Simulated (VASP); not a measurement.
# TaTc (Pm-3m) in VASP: notebook

Aim: see how the results for TaTc move with the level of theory and the settings. Levels: PBEsol+D3(BJ), BLYP+D3(BJ), PBEsol. Tasks: single point, relaxation of cell and atoms.

Everything below comes from runs of VASP 6.6.1. Logs are shortened: lines on timing, memory, paths and dates and some standing lists are left out, and cuts for length are marked.

## 1. The cell of the first run

It takes space group Pm-3m (No. 221, cubic). The conventional cell has a = 3.126 Å, b = 3.126 Å, c = 3.126 Å, α = 90.00°, β = 90.00°, γ = 90.00°. Within 3.6 Å of Ta (site symmetry m-3m) lie 8 Tc at 2.71 Å and 6 Ta at 3.13 Å. Within 3.6 Å of Tc (site symmetry m-3m) lie 8 Ta at 2.71 Å and 6 Tc at 3.13 Å.

## 2. Single point, PBEsol+D3(BJ)

Input file INCAR:

```
SYSTEM = TaTc
ALGO = Normal
EDIFF = 1E-6
ENCUT = 520
GGA = PS
ISIF = 2
ISMEAR = -1
IVDW = 12
LASPH = .True.
LCHARG = .True.
LELF = .True.
LREAL = .False.
LVHAR = .True.
LWAVE = .False.
NBANDS = 19
NELM = 100
PREC = Accurate
SIGMA = 0.1
```

Input file KPOINTS:

```
k-points
0
Gamma
  10 10 10
  0 0 0
```

Input file POSCAR:

```
TaTc
1.0
    3.1256515155      0.0000000000      0.0000000000
    0.0000000000      3.1256515155      0.0000000000
    0.0000000000      0.0000000000      3.1256515155
Ta Tc
1 1
Direct
    0.0000000000      0.0000000000      0.0000000000
    0.5000000000      0.5000000000      0.5000000000
```

Potentials or basis: VASP PAW PBE potentials, release 64 (Ta_pv, Tc_pv).

Launch:

```sh
$ cat potpaw_PBE.64/Ta_pv/POTCAR potpaw_PBE.64/Tc_pv/POTCAR > POTCAR
$ mpirun -np 1 vasp_std > vasp.out
```

OUTCAR:

```text
SYSTEM = TaTc
   EDIFF = 1E-6
   ENCUT = 520
   GGA = PS
   ISIF = 2
   ISMEAR = -1
   IVDW = 12
   LASPH = .True.
   LREAL = .False.
   NELM = 100
   PREC = Accurate
 IVDW          = 12

 ion  position               nearest neighbor table
   1  0.000  0.000  0.000-   2 2.71   2 2.71   2 2.71   2 2.71   2 2.71   2 2.71   2 2.71   2 2.71

   2  0.500  0.500  0.500-   1 2.71   1 2.71   1 2.71   1 2.71   1 2.71   1 2.71   1 2.71   1 2.71

  LATTYP: Found a simple cubic cell.
 ALAT       =     3.1256515155

  Lattice vectors:

 A1 = (   3.1256515155,   0.0000000000,   0.0000000000)
 A2 = (   0.0000000000,   3.1256515155,   0.0000000000)
 A3 = (   0.0000000000,   0.0000000000,   3.1256515155)

Analysis of symmetry for initial positions (statically):
=====================================================================
 Subroutine PRICEL returns:
 Original cell was already a primitive cell.

 Routine SETGRP: Setting up the symmetry group for a
 simple cubic supercell.

 Subroutine GETGRP returns: Found 48 space group operations
 (whereof 48 operations were pure point group operations)
 out of a pool of 48 trial point group operations.

The static configuration has the point symmetry O_h .

Analysis of symmetry for dynamics (positions and initial velocities):
=====================================================================
 Subroutine PRICEL returns:
 Original cell was already a primitive cell.

 Routine SETGRP: Setting up the symmetry group for a
 simple cubic supercell.

 Subroutine GETGRP returns: Found 48 space group operations
 (whereof 48 operations were pure point group operations)
 out of a pool of 48 trial point group operations.

The dynamic configuration has the point symmetry O_h .

 Subroutine INISYM returns: Found 48 space group operations
 (whereof 48 operations are pure point group operations),
 and found     1 'primitive' translations

----------------------------------------------------------------------------------------

                                     Primitive cell

  volume of cell :      30.5367

  direct lattice vectors                    reciprocal lattice vectors
     3.125651515  0.000000000  0.000000000     0.319933299  0.000000000  0.000000000
     0.000000000  3.125651515  0.000000000     0.000000000  0.319933299  0.000000000
     0.000000000  0.000000000  3.125651515     0.000000000  0.000000000  0.319933299

  length of vectors
     3.125651515  3.125651515  3.125651515     0.319933299  0.319933299  0.319933299

  position of ions in fractional coordinates (direct lattice)
     0.000000000  0.000000000  0.000000000
     0.500000000  0.500000000  0.500000000

  ion indices of the primitive-cell ions
   primitive index   ion index
                 1           1
                 2           2

----------------------------------------------------------------------------------------

 KPOINTS: k-points

Automatic generation of k-mesh.
 Grid dimensions read from file:
 generate k-points for:   10   10   10

 Generating k-lattice:

  Cartesian coordinates                     Fractional coordinates (reciprocal lattice)
     0.031993330  0.000000000  0.000000000     0.100000000  0.000000000  0.000000000
     0.000000000  0.031993330  0.000000000     0.000000000  0.100000000  0.000000000
     0.000000000  0.000000000  0.031993330     0.000000000  0.000000000  0.100000000

  Length of vectors
     0.031993330  0.031993330  0.031993330

  Shift w.r.t. Gamma in fractional coordinates (k-lattice)
     0.000000000  0.000000000  0.000000000

 Subroutine IBZKPT returns following result:
 ===========================================

 Found     56 irreducible k-points:

 Following reciprocal coordinates:
            Coordinates               Weight
  0.000000  0.000000  0.000000      1.000000
  0.100000  0.000000  0.000000      6.000000
  0.200000  0.000000  0.000000      6.000000
  0.300000  0.000000  0.000000      6.000000
  0.400000  0.000000  0.000000      6.000000
  0.500000  0.000000  0.000000      3.000000
[... 16 lines left out ...]
  0.200000  0.100000  0.100000     24.000000
  0.300000  0.100000  0.100000     24.000000
 [... further k-points ...]
   k-points           NKPTS =     56   k-points in BZ     NKDIM =     56   number of bands    NBANDS=     19
   number of dos      NEDOS =    301   number of ions     NIONS =      2
   total plane-waves  NPLWV =  13824
   dimension x,y,z NGX =    24 NGY =   24 NGZ =   24
   dimension x,y,z NGXF=    48 NGYF=   48 NGZF=   48
   ions per type =               1   1
   NGX,Y,Z   is equivalent  to a cutoff of  12.77, 12.77, 12.77 a.u.
   NGXF,Y,Z  is equivalent  to a cutoff of  25.53, 25.53, 25.53 a.u.
 SYSTEM =  TaTc
   PREC   = accura    normal or accurate (medium, high low for compatibility)
   ISTART =      0    job   : 0-new  1-cont  2-samecut
   ICHARG =      2    charge: 1-file 2-atom 10-const
   ISPIN  =      1    spin polarized calculation?
   LNONCOLLINEAR =      F non collinear calculations
   LSORBIT =      F    spin-orbit coupling
   LASPH  =      T    aspherical Exc in radial PAW
   ENCUT  =  520.0 eV  38.22 Ry    6.18 a.u.   5.81  5.81  5.81*2*pi/ulx,y,z
   NELM   =    100;   NELMIN=  2; NELMDL= -5     # of ELM steps
   EDIFF  = 0.1E-05   stopping-criterion for ELM
   LREAL  =      F    real-space projection
   EDIFFG = 0.1E-04   stopping-criterion for IOM
   NSW    =      0    number of steps for IOM
   IBRION =     -1    ionic relax: 0-MD 1-quasi-New 2-CG
   NFREE  =      0    steps in history (QN), initial steepest desc. (CG)
   ISIF   =      2    stress and relaxation
   ISYM   =      2    0-nonsym 1-usesym 2-fastsym
   POTIM  = 0.5000    time-step for ionic-motion
   TEBEG  =    0.0;   TEEND  =   0.0 temperature during run
   PSTRESS=    0.0 pullay stress
   NELECT =      24.0000    total number of electrons
   NUPDOWN=      -1.0000    fix difference up-down
   EMIN   =  10.00;   EMAX   =-10.00  energy-range for DOS
   EFERMI =   0.00;   METHOD = LEGACY
   ISMEAR =    -1;   SIGMA  =   0.10  broadening in eV -4-tet -1-fermi 0-gaus
   EFERMI_NEDOS =   21; number of points for ismear=-14 and -15
   IALGO  =     38    algorithm
   IMIX   =      4    mixing-type and parameters
     AMIX     =   0.40;   BMIX     =  1.00
     AMIX_MAG =   1.60;   BMIX_MAG =  1.00
  volume/ion in A,a.u.               =      15.27       103.04
  Fermi-wavevector in a.u.,A,eV,Ry     =   1.510792  2.854983 31.055197  2.282493
  Thomas-Fermi vector in A             =   2.620935
   LORBIT       =      0    0 simple, 1 ext, 2 COOP (PROOUT), +10 PAW based schemes
   GGA     = PS    functional components
   LHFCALC =     F    Hartree Fock is set to
   AEXX    =    0.0000 exact exchange contribution
   IVDW    =    12    specifies the selected vdW correction
   LEPSILON=     F    determine dielectric tensor
   LRPA    =     F    only Hartree local field effects (RPA)
 non-spin polarized calculation
  energy-cutoff  :      520.00
  volume of cell :       30.54
 maximum number of plane-waves:       840
 NGX is ok and might be reduce to    24
   NGX = 11   NGY = 11   NGZ = 11

 number of electron      23.9999998 magnetization

 Free energy of the ion-electron system (eV)
  ---------------------------------------------------
  ext. energy  EPLUGINS =         0.00000000
  ---------------------------------------------------
  free energy    TOTEN  =       -24.76759089 eV

  energy without entropy =      -24.75060773  energy(sigma->0) =      -24.75909931

 E-fermi :   9.7277     XC(G=0): -13.5915

 val. band max:        9.7011507840   @ k =   0.5000   0.5000   0.2000
 cond. band min:       9.7739422904   @ k =   0.5000   0.0000   0.0000
 fundamental gap:      0.0727915065
 Fermi energy:         9.7276862619

 k-point     1 :       0.0000    0.0000    0.0000
  band No.  band energies     occupation
      1     -28.9820      2.00000
      2     -28.9820      2.00000
      3     -28.9820      2.00000
      4     -24.4662      2.00000
      5     -24.4662      2.00000
      6     -24.4662      2.00000
[... 11 lines left out ...]
     18      18.8828      0.00000
     19      18.8828      0.00000

 k-point     2 :       0.1000    0.0000    0.0000
  band No.  band energies     occupation
      1     -28.9969      2.00000
      2     -28.9765      2.00000
      3     -28.9765      2.00000
      4     -24.5095      2.00000
      5     -24.4700      2.00000
      6     -24.4700      2.00000
[... 11 lines left out ...]
     18      18.2028      0.00000
     19      19.9808      0.00000

 k-point     3 :       0.2000    0.0000    0.0000
  band No.  band energies     occupation
      1     -29.0355      2.00000
      2     -28.9618      2.00000
      3     -28.9618      2.00000
      4     -24.6218      2.00000
      5     -24.4801      2.00000
      6     -24.4801      2.00000
[... 11 lines left out ...]
     18      16.7588      0.00000
     19      22.1359      0.00000

 k-point     4 :       0.3000    0.0000    0.0000
  band No.  band energies     occupation
      1     -29.0826      2.00000
      2     -28.9436      2.00000
      3     -28.9436      2.00000
      4     -24.7581      2.00000
      5     -24.4927      2.00000
      6     -24.4927      2.00000
[... 11 lines left out ...]
     18      15.4526      0.00000
     19      23.4579      0.00000

 k-point     5 :       0.4000    0.0000    0.0000
  band No.  band energies     occupation
      1     -29.1201      2.00000
      2     -28.9288      2.00000
      3     -28.9288      2.00000
      4     -24.8664      2.00000
      5     -24.5030      2.00000
      6     -24.5030      2.00000
[... 11 lines left out ...]
     18      14.9612      0.00000
     19      23.4565      0.00000
[... 334 lines left out ...]
      2     -29.2075      2.00000
      3     -28.9020      2.00000
      4     -24.7217      2.00000
      5     -24.7217      2.00000
      6     -24.4672      2.00000
[... 11 lines left out ...]
     18      15.6849      0.00000
     19      20.4347      0.00000

 k-point    22 :       0.1000    0.1000    0.1000
  band No.  band energies     occupation
      1     -28.9973      2.00000
      2     -28.9973      2.00000
      3     -28.9703      2.00000
      4     -24.5439      2.00000
      5     -24.4969      2.00000
      6     -24.4969      2.00000
[... 11 lines left out ...]
     18      19.8641      0.00000
     19      19.8642      0.00000

 k-point    23 :       0.2000    0.1000    0.1000
  band No.  band energies     occupation
      1     -29.0389      2.00000
      2     -28.9816      2.00000
      3     -28.9664      2.00000
      4     -24.6270      2.00000
      5     -24.5115      2.00000
      6     -24.5084      2.00000
[... 11 lines left out ...]
     18      18.3857      0.00000
     19      21.2610      0.00000

 k-point    24 :       0.3000    0.1000    0.1000
  band No.  band energies     occupation
      1     -29.0900      2.00000
      2     -28.9621      2.00000
      3     -28.9618      2.00000
      4     -24.7437      2.00000
      5     -24.5228      2.00000
      6     -24.5131      2.00000
[... 11 lines left out ...]
     18      16.7840      0.00000
     19      22.8020      0.00000

 [... further k-points ...]

------------------------ aborting loop because EDIFF is reached ----------------------------------------

 Edisp (eV)   -1.42413

 E8    (eV) :    -1.0250

  FORCE on cell =-STRESS in cart. coord.  units (eV):
  Direction    XX          YY          ZZ          XY          YZ          ZX
  --------------------------------------------------------------------------------------
  -------------------------------------------------------------------------------------
  Total       0.00504     0.00504     0.00504    -0.00000     0.00000     0.00000
  in kB       0.26442     0.26442     0.26442    -0.00000     0.00000     0.00000
  external pressure =        0.26 kB  Pullay stress =        0.00 kB

 VOLUME and BASIS-vectors are now :
 -----------------------------------------------------------------------------
  energy-cutoff  :      520.00
  volume of cell :       30.54
      direct lattice vectors                 reciprocal lattice vectors
     3.125651515  0.000000000  0.000000000     0.319933299  0.000000000  0.000000000
     0.000000000  3.125651515  0.000000000     0.000000000  0.319933299  0.000000000
     0.000000000  0.000000000  3.125651515     0.000000000  0.000000000  0.319933299

 POSITION                                       TOTAL-FORCE (eV/Angst)
 -----------------------------------------------------------------------------------
      0.00000      0.00000      0.00000         0.000000      0.000000      0.000000
      1.56283      1.56283      1.56283         0.000000      0.000000      0.000000
 -----------------------------------------------------------------------------------
    total drift:                                0.000000      0.000000     -0.000000

  FREE ENERGIE OF THE ION-ELECTRON SYSTEM (eV)
  ---------------------------------------------------
  free  energy   TOTEN  =       -26.1917255959 eV

  energy  without entropy=      -26.1747424392  energy(sigma->0) =      -26.18323402
```

Run time: 8.9 s. Hardware: 1 thread of Intel Xeon 6975P-C (Granite Rapids), shared host; peak memory 0.17 GiB.

What came out:

```
Free energy                : -26.1917 eV
Pressure                   : 0.0 GPa
Band gap on the k mesh     : zero (bands 12 and 13 overlap by 2.02 eV)
Dispersion energy per atom : -0.712 eV
```

Caveat: the PAW data sets were made with another functional, which shifts forces and pressure a little; spin-orbit coupling is left out, which moves the levels of the heavy elements.

## 3. Single point, BLYP+D3(BJ)

This run uses another cell than the first one, of 15.69 Å³/atom.

Input file INCAR:

```
SYSTEM = TaTc
PREC = Accurate
ENCUT = 520
EDIFF = 1E-6
ISMEAR = -1
SIGMA = 0.1
LREAL = .FALSE.
LASPH = .TRUE.
NELM = 100
ALGO = Normal
ISIF = 2
LWAVE = .FALSE.
LCHARG = .FALSE.
GGA = B5
ALDAX = 1.0
AGGAX = 1.0
AGGAC = 1.0
ALDAC = 0.0
IVDW = 12
VDW_S6 = 1.0
VDW_S8 = 2.6996
VDW_A1 = 0.4298
VDW_A2 = 4.2359
NBANDS = 19
```

Input file KPOINTS:

```
regular mesh
0
G
  10 10 10
  0 0 0
```

Input file POSCAR:

```
TaTc
1.0
    3.1541583957      0.0000000000      0.0000000000
    0.0000000000      3.1541583957      0.0000000000
    0.0000000000      0.0000000000      3.1541583957
Ta Tc
1 1
Direct
    0.0000000000      0.0000000000      0.0000000000
    0.5000000000      0.5000000000      0.5000000000
```

Potentials or basis: VASP PAW PBE potentials, release 64 (Ta_pv, Tc_pv).

Launch:

```sh
$ cat potpaw_PBE.64/Ta_pv/POTCAR potpaw_PBE.64/Tc_pv/POTCAR > POTCAR
$ mpirun -np 1 vasp_std > vasp.out
```

It took 16 s on 1 thread of Intel Xeon 6975P-C (Granite Rapids), shared host; peak memory 0.16 GiB.

The run converged. Its results:

| Quantity | Value |
| --- | --- |
| Free energy | -23.2972 eV |
| Pressure | 1.0 GPa |
| Band gap on the k mesh | zero (bands 12 and 13 overlap by 2.01 eV) |
| Dispersion energy per atom | -1.607 eV |

Levels at points of the mesh, in eV from the Fermi level:
```
           k point  band 9  band 10  band 11  band 12  band 13  band 14  band 15  band 16
(0.00, 0.00, 0.00)   -5.43    -1.43    -1.43    -1.43     2.01     2.01     4.98     4.98
(0.50, 0.00, 0.00)   -3.03    -2.03    -1.27    -1.27    -0.08     0.44     0.44     2.39
(0.50, 0.50, 0.00)   -3.41    -3.41     1.20     1.38     1.56     1.56     2.50     4.55
(0.50, 0.50, 0.50)   -2.88    -2.32    -2.32    -2.32     1.30     1.30     4.74     4.74
```

Caveat: the PAW data sets were made with another functional, which shifts forces and pressure a little; spin-orbit coupling is left out, which moves the levels of the heavy elements.

## 4. Single point, PBEsol

This run uses another cell than the first one, of 15.67 Å³/atom.

Input file INCAR:

```
  PREC = Accurate
  ENCUT = 520
  EDIFF = 1E-6
  ISMEAR = -1
  SIGMA = 0.1
  LREAL = False
  LASPH = True
  NELM = 80
  ALGO = Normal
  ISIF = 2
  LWAVE = False
  LCHARG = False
  GGA = PS
  NBANDS = 19
```

Input file KPOINTS:

```
regular mesh
0
Gamma
  10 10 10
```

Input file POSCAR:

```
TaTc
1.0
    3.1525045727      0.0000000000      0.0000000000
    0.0000000000      3.1525045727      0.0000000000
    0.0000000000      0.0000000000      3.1525045727
Ta Tc
1 1
Direct
    0.0000000000      0.0000000000      0.0000000000
    0.5000000000      0.5000000000      0.5000000000
```

Launch:

```sh
$ cat potpaw_PBE.64/Ta_pv/POTCAR potpaw_PBE.64/Tc_pv/POTCAR > POTCAR
$ mpirun -np 1 vasp_std > vasp.out
```

Run time: 9.6 s. Hardware: 1 thread of Intel Xeon 6975P-C (Granite Rapids), shared host; peak memory 0.16 GiB.

The run converged. Its results:

```yaml
Free_energy: -24.7864 eV
Pressure: 0.0 GPa
Band_gap_on_the_k_mesh: zero (bands 12 and 13 overlap by 1.89 eV)
```

Levels at points of the mesh, in eV from the Fermi level:
```tsv
k point	band 8	band 9	band 10	band 11	band 12	band 13	band 14	band 15	band 16	band 17
(0.00, 0.00, 0.00)	-5.44	-5.44	-1.29	-1.29	-1.29	2.12	2.12	5.20	5.20	5.20
(0.50, 0.00, 0.00)	-3.99	-3.04	-1.99	-1.17	-1.17	0.06	0.55	0.55	2.42	2.85
(0.50, 0.50, 0.00)	-5.41	-3.31	-3.31	1.28	1.35	1.35	1.48	2.67	4.78	5.76
(0.50, 0.50, 0.50)	-2.85	-2.85	-2.31	-2.31	-2.31	1.39	1.39	4.98	4.98	8.23
```

Caveat: the PAW data sets were made with another functional, which shifts forces and pressure a little; spin-orbit coupling is left out, which moves the levels of the heavy elements.

## 5. Relaxation of cell and atoms, PBEsol+D3(BJ)

This run uses another cell than the first one, of 15.96 Å³/atom.

Input file INCAR:

```
SYSTEM = TaTc
PREC = Accurate
ENCUT = 600
EDIFF = 1E-7
ISMEAR = -1
SIGMA = 0.1
LREAL = .False.
LASPH = .True.
NELM = 60
ALGO = Normal
ISIF = 3
LWAVE = .False.
LCHARG = .False.
GGA = PS
IVDW = 12
IBRION = 2
NSW = 80
EDIFFG = -0.01
```

Input file KPOINTS:

```
Automatic mesh
0
Gamma
  10 10 10
  0 0 0
```

Input file POSCAR:

```
TaTc
1.0
    3.1720000000      0.0000000000      0.0000000000
    0.0000000000      3.1720000000      0.0000000000
    0.0000000000      0.0000000000      3.1720000000
Ta Tc
1 1
Direct
    0.0000000000      0.0000000000      0.0000000000
    0.5000000000      0.5000000000      0.5000000000
```

Launch:

```sh
$ cat potpaw_PBE.64/Ta_pv/POTCAR potpaw_PBE.64/Tc_pv/POTCAR > POTCAR
$ mpirun -np 1 vasp_std > vasp.out
```

It took 48 s on 1 thread of Intel Xeon 6975P-C (Granite Rapids), shared host; peak memory 0.2 GiB.

It converged, with:

```
Free energy                           : -26.1930 eV
Relaxed volume                        : 15.28 Å³/atom
Relaxed cell                          : a = 3.126 Å, b = 3.126 Å, c = 3.126 Å, α = 90.00°, β = 90.00°, γ = 90.00°
Space group after relaxing (to 0.1 Å) : Pm-3m (No. 221)
Energy gained by relaxing             : 26.2 meV/atom
Ionic steps                           : 4
Pressure after relaxing               : -0.1 GPa
Band gap on the k mesh                : zero (bands 12 and 13 overlap by 2.02 eV)
Dispersion energy per atom            : -0.712 eV
```

The path:
```
step  energy change (eV)  largest force (eV/Å)  pressure (GPa)  volume (Å³)
   1              0.0000                0.0000          -11.78        31.92
   2              0.4771                0.0000           50.62        26.80
   3             -0.0522                0.0000           -0.72        30.62
   4             -0.0523                0.0000           -0.09        30.56
```

Final structure:
```yaml
crystal:
  lattice:
    - [3.12630, 0.00000, 0.00000]
    - [0.00000, 3.12630, 0.00000]
    - [0.00000, 0.00000, 3.12630]
  atoms:
    - { symbol: Ta, position: [0.00000, 0.00000, 0.00000] }
    - { symbol: Tc, position: [0.50000, 0.50000, 0.50000] }
```

Levels at points of the mesh, in eV from the Fermi level:
| k point | band 9 | band 10 | band 11 | band 12 | band 13 | band 14 | band 15 | band 16 |
| --- | --- | --- | --- | --- | --- | --- | --- | --- |
| (0.00, 0.00, 0.00) | -5.65 | -1.35 | -1.35 | -1.35 | 2.16 | 2.16 | 5.36 | 5.36 |
| (0.50, 0.00, 0.00) | -3.18 | -2.11 | -1.22 | -1.22 | 0.05 | 0.54 | 0.54 | 2.52 |
| (0.50, 0.50, 0.00) | -3.45 | -3.45 | 1.32 | 1.44 | 1.44 | 1.53 | 2.73 | 4.92 |
| (0.50, 0.50, 0.50) | -2.92 | -2.37 | -2.37 | -2.37 | 1.43 | 1.43 | 5.13 | 5.13 |

Caveat: the PAW data sets were made with another functional, which shifts forces and pressure a little; spin-orbit coupling is left out, which moves the levels of the heavy elements.

(Continued in part 2 of 2.)
